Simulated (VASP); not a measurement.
# ScHg (Pm-3m) in VASP: further runs, part 2 of 2

VASP 6.6.1. Earlier steps stand in the parts before.

## 3. Single point, BLYP+D3(BJ)

This run uses another cell than the first one, of 20.59 Å³/atom, 0.991 times its volume.

The input, INCAR:

```
PREC = Accurate
ENCUT = 520
EDIFF = 1E-7
ISMEAR = -1
SIGMA = 0.1
LREAL = False
LASPH = True
NELM = 80
ALGO = Normal
ISIF = 2
LWAVE = False
LCHARG = False
GGA = B5
ALDAX = 1.0
AGGAX = 1.0
AGGAC = 1.0
ALDAC = 0.0
IVDW = 12
VDW_S6 = 1.0
VDW_S8 = 2.6996
VDW_A1 = 0.4298
VDW_A2 = 4.2359
NBANDS = 18
```

The input, KPOINTS:

```
Automatic mesh
0
Gamma
  4 4 4
  0.5 0.5 0.5
```

The input, POSCAR:

```
ScHg
1.0
    3.4530907939      0.0000000000      0.0000000000
    0.0000000000      3.4530907939      0.0000000000
    0.0000000000      0.0000000000      3.4530907939
Sc Hg
1 1
Direct
    0.5000000000      0.5000000000      0.5000000000
    0.0000000000      0.0000000000      0.0000000000
```

Potentials or basis: VASP PAW PBE potentials, release 64 (Sc_sv, Hg).

Run with:

```sh
cat potpaw_PBE.64/Sc_sv/POTCAR potpaw_PBE.64/Hg/POTCAR > POTCAR
mpirun -np 1 vasp_std > vasp.out
```

OUTCAR:

```text
PREC = Accurate
   ENCUT = 520
   EDIFF = 1E-7
   ISMEAR = -1
   LREAL = False
   LASPH = True
   NELM = 80
   ISIF = 2
   GGA = B5
   IVDW = 12
 IVDW          = 12

 ion  position               nearest neighbor table
   1  0.500  0.500  0.500-   2 2.99   2 2.99   2 2.99   2 2.99   2 2.99   2 2.99   2 2.99   2 2.99

   2  0.000  0.000  0.000-   1 2.99   1 2.99   1 2.99   1 2.99   1 2.99   1 2.99   1 2.99   1 2.99

  LATTYP: Found a simple cubic cell.
 ALAT       =     3.4530907939

  Lattice vectors:

 A1 = (   3.4530907939,   0.0000000000,   0.0000000000)
 A2 = (   0.0000000000,   3.4530907939,   0.0000000000)
 A3 = (   0.0000000000,   0.0000000000,   3.4530907939)

Analysis of symmetry for initial positions (statically):
=====================================================================
 Subroutine PRICEL returns:
 Original cell was already a primitive cell.

 Routine SETGRP: Setting up the symmetry group for a
 simple cubic supercell.

 Subroutine GETGRP returns: Found 48 space group operations
 (whereof 48 operations were pure point group operations)
 out of a pool of 48 trial point group operations.

The static configuration has the point symmetry O_h .

Analysis of symmetry for dynamics (positions and initial velocities):
=====================================================================
 Subroutine PRICEL returns:
 Original cell was already a primitive cell.

 Routine SETGRP: Setting up the symmetry group for a
 simple cubic supercell.

 Subroutine GETGRP returns: Found 48 space group operations
 (whereof 48 operations were pure point group operations)
 out of a pool of 48 trial point group operations.

The dynamic configuration has the point symmetry O_h .

 Subroutine INISYM returns: Found 48 space group operations
[... 88 lines left out ...]
   NUPDOWN=      -1.0000    fix difference up-down
   EMIN   =  10.00;   EMAX   =-10.00  energy-range for DOS
   EFERMI =   0.00;   METHOD = LEGACY
   ISMEAR =    -1;   SIGMA  =   0.10  broadening in eV -4-tet -1-fermi 0-gaus
   EFERMI_NEDOS =   21; number of points for ismear=-14 and -15
   IALGO  =     38    algorithm
   IMIX   =      4    mixing-type and parameters
     AMIX     =   0.40;   BMIX     =  1.00
     AMIX_MAG =   1.60;   BMIX_MAG =  1.00
  volume/ion in A,a.u.               =      20.59       138.93
  Fermi-wavevector in a.u.,A,eV,Ry     =   1.348268  2.547856 24.733019  1.817826
  Thomas-Fermi vector in A             =   2.475950
   LORBIT       =      0    0 simple, 1 ext, 2 COOP (PROOUT), +10 PAW based schemes
   GGA     = B5    functional components
   LHFCALC =     F    Hartree Fock is set to
   AEXX    =    0.0000 exact exchange contribution
   IVDW    =    12    specifies the selected vdW correction
   LEPSILON=     F    determine dielectric tensor
   LRPA    =     F    only Hartree local field effects (RPA)
 non-spin polarized calculation
  energy-cutoff  :      520.00
  volume of cell :       41.17
 maximum number of plane-waves:      1115
 NGX is ok and might be reduce to    28
   NGX = 13   NGY = 13   NGZ = 13

 number of electron      22.9999993 magnetization

 Free energy of the ion-electron system (eV)
  ---------------------------------------------------
  ext. energy  EPLUGINS =         0.00000000
  ---------------------------------------------------
  free energy    TOTEN  =        -5.79045036 eV

  energy without entropy =       -5.72638402  energy(sigma->0) =       -5.75841719

 E-fermi :   5.3382     XC(G=0): -10.5768

 val. band max:        4.5726170017   @ k =   0.3750   0.3750   0.1250
 cond. band min:       5.4752556026   @ k =   0.1250   0.1250   0.1250
 fundamental gap:      0.9026386010
 Fermi energy:         5.3382252369

 k-point     1 :       0.1250    0.1250    0.1250
  band No.  band energies     occupation
      1     -44.7245      2.00000
      2     -23.4605      2.00000
      3     -23.4559      2.00000
      4     -23.4559      2.00000
      5      -2.7604      2.00000
      6      -2.7222      2.00000
[... 61 lines left out ...]
      5      -2.6740      2.00000
      6      -2.5755      2.00000
[... 10 lines left out ...]
     17      10.6896      0.00000
     18      10.6896      0.00000

------------------------ aborting loop because EDIFF is reached ----------------------------------------

 Edisp (eV)   -2.27140

 E8    (eV) :    -1.7240

  FORCE on cell =-STRESS in cart. coord.  units (eV):
  Direction    XX          YY          ZZ          XY          YZ          ZX
  --------------------------------------------------------------------------------------
  -------------------------------------------------------------------------------------
  Total       0.13103     0.13103     0.13103     0.00000     0.00000     0.00000
  in kB       5.09874     5.09874     5.09874     0.00000     0.00000     0.00000
  external pressure =        5.10 kB  Pullay stress =        0.00 kB

 VOLUME and BASIS-vectors are now :
 -----------------------------------------------------------------------------
  energy-cutoff  :      520.00
  volume of cell :       41.17
      direct lattice vectors                 reciprocal lattice vectors
     3.453090794  0.000000000  0.000000000     0.289595629  0.000000000  0.000000000
     0.000000000  3.453090794  0.000000000     0.000000000  0.289595629  0.000000000
     0.000000000  0.000000000  3.453090794     0.000000000  0.000000000  0.289595629

 POSITION                                       TOTAL-FORCE (eV/Angst)
 -----------------------------------------------------------------------------------
      1.72655      1.72655      1.72655         0.000000      0.000000      0.000000
      0.00000      0.00000      0.00000         0.000000      0.000000      0.000000
 -----------------------------------------------------------------------------------
    total drift:                                0.000000      0.000000      0.000000

  FREE ENERGIE OF THE ION-ELECTRON SYSTEM (eV)
  ---------------------------------------------------
  free  energy   TOTEN  =        -8.0618476471 eV

  energy  without entropy=       -7.9977813149  energy(sigma->0) =       -8.02981448
```

OSZICAR:

```text
N       E                     dE             d eps       ncg     rms          rms(c)
DAV:   1     0.256922001263E+03    0.25692E+03   -0.11910E+04   144   0.132E+03
DAV:   2     0.258604339573E+01   -0.25434E+03   -0.24926E+03   144   0.423E+02
DAV:   3    -0.660558270975E+01   -0.91916E+01   -0.90384E+01   184   0.101E+02
DAV:   4    -0.672669472304E+01   -0.12111E+00   -0.12019E+00   190   0.105E+01
DAV:   5    -0.672802561757E+01   -0.13309E-02   -0.13308E-02   194   0.104E+00    0.723E+00
DAV:   6    -0.587945776716E+01    0.84857E+00   -0.18900E+00   188   0.156E+01    0.263E+00
DAV:   7    -0.579630793363E+01    0.83150E-01   -0.29226E-01   188   0.518E+00    0.142E+00
DAV:   8    -0.579050507764E+01    0.58029E-02   -0.18731E-02   168   0.170E+00    0.232E-01
DAV:   9    -0.579036093716E+01    0.14414E-03   -0.26866E-03   186   0.537E-01    0.525E-02
DAV:  10    -0.579042441213E+01   -0.63475E-04   -0.37297E-04   184   0.222E-01    0.328E-02
DAV:  11    -0.579045020448E+01   -0.25792E-04   -0.72737E-05   184   0.920E-02    0.798E-03
DAV:  12    -0.579045025759E+01   -0.53111E-07   -0.12753E-06   190   0.132E-02    0.384E-03
DAV:  13    -0.579045035657E+01   -0.98986E-07   -0.61228E-07   184   0.791E-03
   1 F= -.80618476E+01 E0= -.80298145E+01  d E =-.640663E-01
```

It took 20 s on 1 thread of AMD EPYC 7R13, shared host; peak memory 0.16 GiB.

What came out:

- Free energy: -8.0618 eV
- Pressure: 0.5 GPa
- Band gap on the k mesh: none (metal or under the smearing width)
- Dispersion energy per atom: -1.136 eV

Levels at points of the mesh, in eV from the Fermi level:
```csv
k point,band 8,band 9,band 10,band 11,band 12,band 13,band 14,band 15
"(0.12, 0.12, 0.12)",-7.46,-7.46,-7.37,0.14,0.14,1.10,1.79,1.79
```

Caveat: the k mesh is coarse (spacing up to 0.45 Å⁻¹), so the values aren't converged; the PAW data sets were made with another functional, which shifts forces and pressure a little; pairwise dispersion overbinds metals, which lowers pressure and volume. The run has no spin-orbit coupling, so splittings on Hg are missing.

## 4. Single point, LDA

This run uses another cell than the first one, of 20.04 Å³/atom, 0.965 times its volume.

The input, INCAR:

```
PREC = Accurate
ENCUT = 520
EDIFF = 1E-7
ISMEAR = -1
SIGMA = 0.1
LREAL = F
LASPH = T
NELM = 100
ALGO = Normal
ISIF = 2
LWAVE = F
LCHARG = F
NBANDS = 18
```

KPOINTS is that of step 3.

The input, POSCAR:

```
ScHg
1.0
    3.4224952788      0.0000000000      0.0000000000
    0.0000000000      3.4224952788      0.0000000000
    0.0000000000      0.0000000000      3.4224952788
Sc Hg
1 1
Direct
    0.5000000000      0.5000000000      0.5000000000
    0.0000000000      0.0000000000      0.0000000000
```

Potentials or basis: VASP PAW LDA potentials, release 64 (Sc_sv, Hg).

Run with:

```sh
cat potpaw_LDA.64/Sc_sv/POTCAR potpaw_LDA.64/Hg/POTCAR > POTCAR
mpirun -np 1 vasp_std > vasp.out
```

It took 6.5 s on 1 thread of AMD EPYC 7R13, shared host; peak memory 0.14 GiB.

It converged, with:

```yaml
Free_energy: -8.9961 eV
Pressure: 0.6 GPa
Band_gap_on_the_k_mesh: none (metal or under the smearing width)
```

Levels at points of the mesh, in eV from the Fermi level:
| k point | band 9 | band 10 | band 11 | band 12 | band 13 | band 14 |
| --- | --- | --- | --- | --- | --- | --- |
| (0.12, 0.12, 0.12) | -7.43 | -7.33 | 0.14 | 0.14 | 1.20 | 1.96 |

Caveat: the k mesh is coarse (spacing up to 0.46 Å⁻¹), so the values aren't converged.

## 5. Summary

| level | potentials or basis | cell | gap on the mesh (eV) | pressure (GPa) |
| --- | --- | --- | --- | --- |
| PBEsol | VASP PAW PBE potentials, release 64 (Sc_sv, Hg) | Pm-3m, 20.77 Å³/atom | none | 0.1 |
| BLYP+D3(BJ) | VASP PAW PBE potentials, release 64 (Sc_sv, Hg) | Pm-3m, 20.59 Å³/atom | none | 0.5 |
| LDA | VASP PAW LDA potentials, release 64 (Sc_sv, Hg) | Pm-3m, 20.04 Å³/atom | none | 0.6 |

Alike in all rows: task single point; no spin polarisation; k mesh 4 × 4 × 4, shifted; cutoff (eV) 520; smearing fermi-dirac 0.1 eV; the mesh is coarse, so values aren't converged.

Caveats: all runs use coarse meshes; the PAW data sets were made with another functional, which shifts forces and pressure a little (some runs); pairwise dispersion overbinds metals, which lowers pressure and volume (some runs).

Absolute energies hang on the potentials; compare differences alone.
